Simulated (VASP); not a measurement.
# CuI (Cmcm) in VASP: a series of runs, part 2 of 2

VASP 6.6.1. The steps go on from the part before.

## 3. Single point, LDA (strain yy of -0.005, then relaxed in part)

Contents of INCAR:

```
SYSTEM = CuI
PREC     = Accurate       ! precision mode
ENCUT    = 520            ! plane-wave cutoff, eV
EDIFF    = 1E-6           ! SCF threshold, eV
ISMEAR   = 0              ! smearing method
SIGMA    = 0.01           ! smearing width, eV
LREAL    = .FALSE.        ! projectors in reciprocal space
LASPH    = .TRUE.         ! aspherical terms in the spheres
NELM     = 100            ! most SCF steps
ALGO     = Normal         ! electronic algorithm
ISIF     = 2              ! what is computed and relaxed
LWAVE    = .FALSE.        ! write WAVECAR
LCHARG   = .FALSE.        ! write CHGCAR
NBANDS   = 26             ! bands
```

Contents of KPOINTS:

```
regular mesh
0
G
  6 6 6
  0 0 0
```

Contents of POSCAR:

```
CuI
1.0
    3.3293817427     -3.4512398609      0.0000000000
    3.3293817427      3.4512398609      0.0000000000
    0.0000000000      0.0000000000      4.2567156956
Cu I
2 2
Direct
    0.4143961889      0.5856038111      0.7500000000
    0.5856038111      0.4143961889      0.2500000000
    0.7851386690      0.2148613310      0.7500000000
    0.2148613310      0.7851386690      0.2500000000
```

Potentials or basis: VASP PAW LDA potentials, release 64 (Cu, I).

Launch:

```bash
cat potpaw_LDA.64/Cu/POTCAR potpaw_LDA.64/I/POTCAR > POTCAR
mpirun -np 1 vasp_std > vasp.out
```

OUTCAR:

```text
SYSTEM = CuI
   PREC = Accurate
   ENCUT = 520
   EDIFF = 1E-6
   ISMEAR = 0
   LREAL = .FALSE.
   LASPH = .TRUE.
   NELM = 100
   ISIF = 2

 ion  position               nearest neighbor table
   1  0.414  0.586  0.750-   2 2.43   2 2.43   4 2.54   4 2.54   3 2.56
   2  0.586  0.414  0.250-   1 2.43   1 2.43   3 2.54   3 2.54   4 2.56
   3  0.785  0.215  0.750-   2 2.54   2 2.54   1 2.56
   4  0.215  0.785  0.250-   1 2.54   1 2.54   2 2.56

  LATTYP: Found a base centered orthorhombic cell.
 ALAT       =     6.6587634854
 B/A-ratio  =     1.0366008249
 C/A-ratio  =     0.6392651886

  Lattice vectors:

 A1 = (   3.3293817427,  -3.4512398609,   0.0000000000)
 A2 = (   3.3293817427,   3.4512398609,   0.0000000000)
 A3 = (   0.0000000000,   0.0000000000,   4.2567156956)

Analysis of symmetry for initial positions (statically):
=====================================================================
 Subroutine PRICEL returns:
 Original cell was already a primitive cell.

 Routine SETGRP: Setting up the symmetry group for a
 base centered orthorhombic supercell.

 Subroutine GETGRP returns: Found  8 space group operations
 (whereof  4 operations were pure point group operations)
 out of a pool of  8 trial point group operations.

The static configuration has the point symmetry C_2h.
 The point group associated with its full space group is D_2h.

Analysis of symmetry for dynamics (positions and initial velocities):
=====================================================================
 Subroutine PRICEL returns:
 Original cell was already a primitive cell.

 Routine SETGRP: Setting up the symmetry group for a
 base centered orthorhombic supercell.

 Subroutine GETGRP returns: Found  8 space group operations
 (whereof  4 operations were pure point group operations)
 out of a pool of  8 trial point group operations.

The dynamic configuration has the point symmetry C_2h.
 The point group associated with its full space group is D_2h.

 Subroutine INISYM returns: Found  8 space group operations
 (whereof  4 operations are pure point group operations),
 and found     1 'primitive' translations

----------------------------------------------------------------------------------------

                                     Primitive cell

  volume of cell :      97.8235

  direct lattice vectors                    reciprocal lattice vectors
     3.329381743 -3.451239861  0.000000000     0.150178033 -0.144875471  0.000000000
     3.329381743  3.451239861  0.000000000     0.150178033  0.144875471  0.000000000
     0.000000000  0.000000000  4.256715696     0.000000000  0.000000000  0.234922901

  length of vectors
     4.795397728  4.795397728  4.256715696     0.208668022  0.208668022  0.234922901

  position of ions in fractional coordinates (direct lattice)
     0.414396189  0.585603811  0.750000000
     0.585603811  0.414396189  0.250000000
     0.785138669  0.214861331  0.750000000
     0.214861331  0.785138669  0.250000000

  ion indices of the primitive-cell ions
   primitive index   ion index
                 1           1
                 2           2
                 3           3
                 4           4

----------------------------------------------------------------------------------------

 KPOINTS: regular mesh

Automatic generation of k-mesh.
 Grid dimensions read from file:
 generate k-points for:    6    6    6

 Generating k-lattice:

  Cartesian coordinates                     Fractional coordinates (reciprocal lattice)
     0.025029672 -0.024145912  0.000000000     0.166666667  0.000000000  0.000000000
     0.025029672  0.024145912  0.000000000     0.000000000  0.166666667  0.000000000
     0.000000000  0.000000000  0.039153817     0.000000000  0.000000000  0.166666667

  Length of vectors
     0.034778004  0.034778004  0.039153817

  Shift w.r.t. Gamma in fractional coordinates (k-lattice)
     0.000000000  0.000000000  0.000000000

 Subroutine IBZKPT returns following result:
 ===========================================

 Found     52 irreducible k-points:

 Following reciprocal coordinates:
            Coordinates               Weight
  0.000000  0.000000  0.000000      1.000000
  0.166667  0.000000  0.000000      4.000000
  0.333333  0.000000  0.000000      4.000000
  0.500000  0.000000  0.000000      2.000000
  0.166667  0.166667  0.000000      2.000000
  0.333333  0.166667  0.000000      4.000000
[... 16 lines left out ...]
  0.333333  0.333333  0.166667      4.000000
  0.500000  0.333333  0.166667      8.000000
 [... further k-points ...]
   k-points           NKPTS =     52   k-points in BZ     NKDIM =     52   number of bands    NBANDS=     26
   number of dos      NEDOS =    301   number of ions     NIONS =      4
   total plane-waves  NPLWV =  41472
   dimension x,y,z NGX =    36 NGY =   36 NGZ =   32
   dimension x,y,z NGXF=    72 NGYF=   72 NGZF=   64
   ions per type =               2   2
   NGX,Y,Z   is equivalent  to a cutoff of  12.48, 12.48, 12.50 a.u.
   NGXF,Y,Z  is equivalent  to a cutoff of  24.96, 24.96, 25.00 a.u.
 SYSTEM =  CuI
   PREC   = accura    normal or accurate (medium, high low for compatibility)
   ISTART =      0    job   : 0-new  1-cont  2-samecut
   ICHARG =      2    charge: 1-file 2-atom 10-const
   ISPIN  =      1    spin polarized calculation?
   LNONCOLLINEAR =      F non collinear calculations
   LSORBIT =      F    spin-orbit coupling
   LASPH  =      T    aspherical Exc in radial PAW
   ENCUT  =  520.0 eV  38.22 Ry    6.18 a.u.   8.92  8.92  7.91*2*pi/ulx,y,z
   NELM   =    100;   NELMIN=  2; NELMDL= -5     # of ELM steps
   EDIFF  = 0.1E-05   stopping-criterion for ELM
   LREAL  =      F    real-space projection
   EDIFFG = 0.1E-04   stopping-criterion for IOM
   NSW    =      0    number of steps for IOM
   IBRION =     -1    ionic relax: 0-MD 1-quasi-New 2-CG
   NFREE  =      0    steps in history (QN), initial steepest desc. (CG)
   ISIF   =      2    stress and relaxation
   ISYM   =      2    0-nonsym 1-usesym 2-fastsym
   POTIM  = 0.5000    time-step for ionic-motion
   TEBEG  =    0.0;   TEEND  =   0.0 temperature during run
   PSTRESS=    0.0 pullay stress
   NELECT =      36.0000    total number of electrons
   NUPDOWN=      -1.0000    fix difference up-down
   EMIN   =  10.00;   EMAX   =-10.00  energy-range for DOS
   EFERMI =   0.00;   METHOD = LEGACY
   ISMEAR =     0;   SIGMA  =   0.01  broadening in eV -4-tet -1-fermi 0-gaus
   EFERMI_NEDOS =   21; number of points for ismear=-14 and -15
   IALGO  =     38    algorithm
   IMIX   =      4    mixing-type and parameters
     AMIX     =   0.40;   BMIX     =  1.00
     AMIX_MAG =   1.60;   BMIX_MAG =  1.00
  volume/ion in A,a.u.               =      24.46       165.04
  Fermi-wavevector in a.u.,A,eV,Ry     =   1.173171  2.216971 18.726099  1.376329
  Thomas-Fermi vector in A             =   2.309588
   LORBIT       =      0    0 simple, 1 ext, 2 COOP (PROOUT), +10 PAW based schemes
   GGA     = CA    functional components
   LHFCALC =     F    Hartree Fock is set to
   AEXX    =    0.0000 exact exchange contribution
   IVDW    =     0    specifies the selected vdW correction
   LEPSILON=     F    determine dielectric tensor
   LRPA    =     F    only Hartree local field effects (RPA)
 non-spin polarized calculation
 Gauss-broadening in eV      SIGMA  =   0.01
  energy-cutoff  :      520.00
  volume of cell :       97.82
 maximum number of plane-waves:      2662
   NGX = 17   NGY = 17   NGZ = 15

 number of electron      36.0000037 magnetization

 Free energy of the ion-electron system (eV)
  ---------------------------------------------------
  ext. energy  EPLUGINS =         0.00000000
  ---------------------------------------------------
  free energy    TOTEN  =       -13.64133257 eV

  energy without entropy =      -13.64133257  energy(sigma->0) =      -13.64133257

 E-fermi :   5.8071     XC(G=0):  -9.9788

 val. band max:        5.7531862978   @ k =   0.0000   0.0000   0.0000
 cond. band min:       6.6183272717   @ k =   0.0000   0.0000   0.0000
 fundamental gap:      0.8651409739
 Fermi energy:         5.8070702322

 k-point     1 :       0.0000    0.0000    0.0000
  band No.  band energies     occupation
      1      -8.8615      2.00000
      2      -7.5222      2.00000
      3      -0.2592      2.00000
      4       1.0559      2.00000
      5       1.1798      2.00000
      6       1.2272      2.00000
[... 18 lines left out ...]
     25      13.4126      0.00000
     26      14.1001      0.00000
[... 644 lines left out ...]
      4       0.4431      2.00000
      5       0.7785      2.00000
      6       1.3266      2.00000
[... 18 lines left out ...]
     25      13.5712      0.00000
     26      13.8758      0.00000

 [... further k-points ...]
[... 5 lines left out ...]
  --------------------------------------------------------------------------------------
  -------------------------------------------------------------------------------------
  Total       -0.0750303      0.2370179      0.2112434      0.0000000     -0.0000000      0.0000000
  in kB       -1.2288642      3.8819352      3.4597944      0.0000000     -0.0000000      0.0000000
  external PRESSURE =       2.0376218 kB  Pullay stress =       0.0000000 kB

 VOLUME and BASIS-vectors are now :
 -----------------------------------------------------------------------------
  energy-cutoff  :      520.00
  volume of cell :       97.82
      direct lattice vectors                 reciprocal lattice vectors
     3.329381743 -3.451239861  0.000000000     0.150178033 -0.144875471  0.000000000
     3.329381743  3.451239861  0.000000000     0.150178033  0.144875471  0.000000000
     0.000000000  0.000000000  4.256715696     0.000000000  0.000000000  0.234922901

 POSITION                                       TOTAL-FORCE (eV/Angst)
 -----------------------------------------------------------------------------------
      3.32938      0.59088      3.19254         0.000000      0.020794      0.000000
      3.32938     -0.59088      1.06418         0.000000     -0.020794     -0.000000
      3.32938     -1.96816      3.19254         0.000000     -0.012830     -0.000000
      3.32938      1.96816      1.06418         0.000000      0.012830      0.000000
 -----------------------------------------------------------------------------------
    total drift:                                0.000000      0.000000      0.000000

  FREE ENERGIE OF THE ION-ELECTRON SYSTEM (eV)
  ---------------------------------------------------
  free  energy   TOTEN  =       -13.6413325688 eV

  energy  without entropy=      -13.6413325688  energy(sigma->0) =      -13.64133257
```

It took 65 s on 1 thread of Intel Xeon 6975P-C (Granite Rapids), shared host; peak memory 0.24 GiB.

What came out:

* Free energy: -13.6413 eV
* Pressure: 0.2 GPa
* Largest force: 0.021 eV/Å
* Band gap on the k mesh: 0.87 eV, direct

Forces on the atoms (eV/Å):
```
Cu   0.000  0.021  0.000
Cu   0.000 -0.021  0.000
I    0.000 -0.013  0.000
I    0.000  0.013  0.000
```

Caveat: the cell differs from its parent crystal (strain yy of -0.005, then relaxed in part); spin-orbit coupling is left out, which moves the levels of the heavy elements. A k mesh can miss the band edges.
